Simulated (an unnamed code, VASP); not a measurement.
# ZnO (zincite) in two plane-wave programs, part 2 of 2

Wanted: the spread between two codes on one cell, functional and k mesh. The structure shown is the end of the unnamed-code relaxation below.

VASP 6.6.1 and the unnamed code.

So far. Step 3 (VASP: single point, LDA, pair 1): The run ends at a pressure of -7.53 GPa, with forces up to 0.0011 eV/Å.

**6. VASP: single point, LDA, pair 2**

Level of this step: LDA; plane waves and PAW (O, Zn) (VASP).

The same cell, functional (in two slightly different forms), mesh and smearing now go to VASP, with its own data sets.

Input file INCAR:

```
SYSTEM = ZnO
PREC = Accurate
ENCUT = 600
EDIFF = 1E-06
NELM = 120
ISMEAR = 0
SIGMA = 0.02
LREAL = .FALSE.
ALGO = Normal
GGA = CA
NBANDS = 24
LORBIT = 11
LWAVE = .FALSE.
LCHARG = .FALSE.
ISIF = 2
LASPH = .TRUE.
GGA_COMPAT = .FALSE.
EFERMI = MIDGAP
KPAR = 2
```

Input file POSCAR:

```
ZnO
1.0
    3.1656943098      0.0000000000      0.0000000000
   -1.5828471549      2.7415716929      0.0000000000
    0.0000000000      0.0000000000      5.1190101842
O Zn
2 2
Direct
    0.6666666667      0.3333333333      0.3786656167
    0.3333333333      0.6666666667      0.8786656167
    0.3333333333      0.6666666667      0.5003443833
    0.6666666667      0.3333333333      0.0003443833
```

Input file KPOINTS:

```
Automatic mesh
0
Gamma
15 15 10
0 0 0
```

PAW data sets: O and Zn (LDA family, release 64).

Launch:

```sh
$ mpirun -np 2 vasp_std
```

Numbers of over 12 decimals in the logs are rounded to 6 here.

Log:

```text
[... set-up lines as in an earlier step ...]
 entering main loop
       N       E                     dE             d eps       ncg     rms          rms(c)
DAV:   1     0.299848224564E+03    0.29985E+03   -0.20322E+04  7832   0.246E+03
DAV:   2     0.538016563109E+01   -0.29447E+03   -0.27992E+03  8336   0.459E+02
DAV:   3    -0.237620045683E+02   -0.29142E+02   -0.28904E+02  9064   0.149E+02
DAV:   4    -0.242335250719E+02   -0.47152E+00   -0.47123E+00  8848   0.197E+01
[...]
DAV:  11    -0.211441363939E+02    0.13521E-03   -0.74033E-04  9832   0.243E-01    0.239E-02
DAV:  12    -0.211441440071E+02   -0.76132E-05   -0.35332E-05  8280   0.600E-02    0.138E-02
DAV:  13    -0.211441440319E+02   -0.24715E-07   -0.15904E-06  6736   0.408E-02
   1 F= -.21144144E+02 E0= -.21144144E+02  d E =0.000000E+00
```

From OUTCAR (step 6):

```text
  Total        1.2375130      1.2375130      1.2390671      0.0000000      0.0000000      0.0000000
  in kB       44.6278300     44.6278300     44.6838765      0.0000000      0.0000000      0.0000000
  external PRESSURE =      44.6465122 kB  Pullay stress =       0.0000000 kB

 POSITION                                       TOTAL-FORCE (eV/Angst)
 -----------------------------------------------------------------------------------
      1.58285      0.91386      1.93839         0.000000      0.000000     -0.001671
     -0.00000      1.82771      4.49790        -0.000000      0.000000     -0.001671
     -0.00000      1.82771      2.56127         0.000000     -0.000000      0.001671
      1.58285      0.91386      0.00176         0.000000      0.000000      0.001671
 -----------------------------------------------------------------------------------
    total drift:                               -0.000000     -0.000000     -0.000189

  FREE ENERGIE OF THE ION-ELECTRON SYSTEM (eV)
  ---------------------------------------------------
  free  energy   TOTEN  =       -21.1441440319 eV

  energy  without entropy=      -21.1441440319  energy(sigma->0) =      -21.14414403

[... 1 part as in an earlier step ...]

[... 2 further parts left out ...]
[key lines of the parts left out:]
E-fermi :   1.9705
```

The run ends at a pressure of 4.46 GPa, with forces up to 0.0017 eV/Å.

**7. Comparison**

Compared:

```csv
quantity,unnamed code,VASP,difference
pressure (GPa),3.40,4.46,-1.06
gap on the k mesh (eV),0.824,0.841,-0.017
```

A gap on the mesh is an upper bound, since the band edges may lie between its points.

**8. The unnamed code: relaxation, LDA**

This run makes the geometry at which the two programs are then compared. The cell compared in this pair holds 46.24 Å³, against 44.43 Å³ for the pair before.

The structure compared here is the end of the unnamed-code relaxation.

Input file input.yaml:

```yaml
crystal:
  lattice:
    - [3.2085643881, 0.0, 0.0]
    - [-1.604282194, 2.7786982698, 0.0]
    - [0.0, 0.0, 5.1865255652]
  atoms:
    - { symbol: O, position: [0.6666666667, 0.3333333333, 0.3787375587] }
    - { symbol: O, position: [0.3333333333, 0.6666666667, 0.8787375587] }
    - { symbol: Zn, position: [0.3333333333, 0.6666666667, 0.5002724413] }
    - { symbol: Zn, position: [0.6666666667, 0.3333333333, 0.0002724413] }
kpoints:
  mp_grid: { grid: [15, 15, 10] }
hamiltonian:
  xc: lda
  pseudopotentials: { kind: paw, paw: { folder: soft_1 }, xc_functional: pbe }
scf:
  occupations: { method: gaussian, width: 0.02 }
output:
  forces: true
  stress: true
  eigenvalues: true
relax:
  adjacent_minimum: "off"
  f_tol: 0.001
  max_steps: 60
  cell: { stress_tol: 0.01, fix: [volume] }
```

Launch:

```sh
$ dft run input.yaml --threads 8 --pin off --max-ram 16384MiB --backend cpu --events-out ev --progress --plain --runs-dir out
```

Log:

```text
[...]
Crystal: 4 atoms, lattice volume = 46.241 Å³
Basis set: ecut = 420 eV, 917 PW (Γ)
Bands: 22, of which v1, the nominal top of the filled ones, is band 18 counted from 1 (17 counted from 0)
Symmetry: 12 space group operations
[...]
k-points: 162 of 2250 (time reversal used)
[...]
--- Relaxed structure (3 steps of the walk, 3 accepted, 2 SCFs on fresh bases) ---
[...]
cell:  # Å, volume = 46.2412 Å³
    - [3.208459, -2.8866709672551756e-11, 0]
    - [-1.604230, 2.778607, 0]
    - [0, 0, 5.186865]
  atoms:
    - { symbol: O, position: [0.666667, 0.333333, 0.378741] }
    - { symbol: O, position: [0.333333, 0.666667, 0.878741] }
    - { symbol: Zn, position: [0.333333, 0.666667, 0.500269] }
    - { symbol: Zn, position: [0.666667, 0.333333, 0.00026923] }
[key lines of the parts left out:]
SCF converged after 8 iterations
Free energy (F): -7603.946739 eV
Fermi energy:    7.557538 eV
P = ⅓ Tr σ = -3.0580 GPa (-30.580 kbar)
```

Run time: 14 s. Hardware: 8 threads of Arm Neoverse V1, shared host; peak memory 0.56 GiB.

**9. VASP: single point, LDA, pair 3**

The same cell, functional (in two slightly different forms), mesh and smearing now go to VASP, with its own data sets.

INCAR is that of step 6.

Input file POSCAR:

```
ZnO
1.0
    3.2084593688      0.0000000000      0.0000000000
   -1.6042296844      2.7786073204      0.0000000000
    0.0000000000      0.0000000000      5.1868651016
O Zn
2 2
Direct
    0.6666666667      0.3333333333      0.3787407696
    0.3333333333      0.6666666667      0.8787407696
    0.3333333333      0.6666666667      0.5002692304
    0.6666666667      0.3333333333      0.0002692304
```

KPOINTS is that of step 6.

Launch:

```sh
$ mpirun -np 2 vasp_std
```

Log:

```text
[... set-up lines as in an earlier step ...]
 entering main loop
       N       E                     dE             d eps       ncg     rms          rms(c)
DAV:   1     0.298466753935E+03    0.29847E+03   -0.20278E+04  7856   0.244E+03
DAV:   2     0.560532868137E+01   -0.29286E+03   -0.27789E+03  8384   0.453E+02
DAV:   3    -0.237303722072E+02   -0.29336E+02   -0.29097E+02  8912   0.148E+02
DAV:   4    -0.242221746562E+02   -0.49180E+00   -0.49144E+00  8936   0.200E+01
[...]
DAV:  13    -0.211607484747E+02   -0.21112E-05   -0.73565E-06  9720   0.777E-02    0.123E-02
DAV:  14    -0.211607463022E+02    0.21725E-05   -0.38330E-06  8512   0.199E-02    0.380E-03
DAV:  15    -0.211607461729E+02    0.12936E-06   -0.10192E-06  4280   0.826E-03
   1 F= -.21160746E+02 E0= -.21160746E+02  d E =-.577628-169
```

Hardware: 2 MPI ranks of Intel Xeon Platinum 8488C (Sapphire Rapids), shared host.

Parts of OUTCAR (step 9):

```text
  Total       -0.6105160     -0.6105160     -0.6115287      0.0000000      0.0000000      0.0000000
  in kB      -21.1533407    -21.1533407    -21.1884292      0.0000000      0.0000000      0.0000000
  external PRESSURE =     -21.1650368 kB  Pullay stress =       0.0000000 kB

 POSITION                                       TOTAL-FORCE (eV/Angst)
 -----------------------------------------------------------------------------------
      1.60423      0.92620      1.96448         0.000000     -0.000000     -0.001036
     -0.00000      1.85240      4.55791        -0.000000      0.000000     -0.001036
     -0.00000      1.85240      2.59483         0.000000     -0.000000      0.001036
      1.60423      0.92620      0.00140        -0.000000      0.000000      0.001036
 -----------------------------------------------------------------------------------
    total drift:                               -0.000000     -0.000000     -0.000822

  FREE ENERGIE OF THE ION-ELECTRON SYSTEM (eV)
  ---------------------------------------------------
  free  energy   TOTEN  =       -21.1607461729 eV

  energy  without entropy=      -21.1607461729  energy(sigma->0) =      -21.16074617

[... 1 part as in an earlier step ...]

[... 2 further parts left out ...]
[key lines of the parts left out:]
E-fermi :   1.5434
```

The run ends at a pressure of -2.12 GPa, with forces up to 0.0010 eV/Å.

**10. Side by side**

Both answers:

| quantity | unnamed code | VASP | difference |
| --- | --- | --- | --- |
| pressure (GPa) | -3.06 | -2.12 | -0.94 |
| gap on the k mesh (eV) | 0.763 | 0.778 | -0.015 |

A gap on the mesh is an upper bound, since the band edges may lie between its points.

**11. Outcome**

```json
{"difference in gap on the k mesh (single point, LDA, pair 1)": "-0.013 eV", "difference in pressure (single point, LDA, pair 1)": "-0.72 GPa", "difference in pressure (single point, LDA, pair 2)": "-1.1 GPa", "difference in gap on the k mesh (single point, LDA, pair 3)": "-0.015 eV", "difference in pressure (single point, LDA, pair 3)": "-0.94 GPa"}
```

In words: The difference in pressure is -1.1 GPa (single point, LDA, pair 2), beyond the 1 GPa picked in this series as the mark of a large difference. What causes the difference of the single point, LDA, pair 2 pair stays open here. 6 further pairs of this series are not shown here. How closely two codes agree says nothing of how well the functional describes the real material.

[Lines on the potential files, build, host, timing and source positions are cut from VASP's logs without a mark.]

[Logs are printed without paths, hosts, clocks, repeated set-up lines and the standing remarks that a program may print on its own settings, such as how far it seeks lower states.]

[Hosts, paths, dates, database ids (printed as entryN), source tags and the programs' standing remarks are cut or masked in the printed files.]

[VASP runs that did not converge can be left out without a line of their own.]
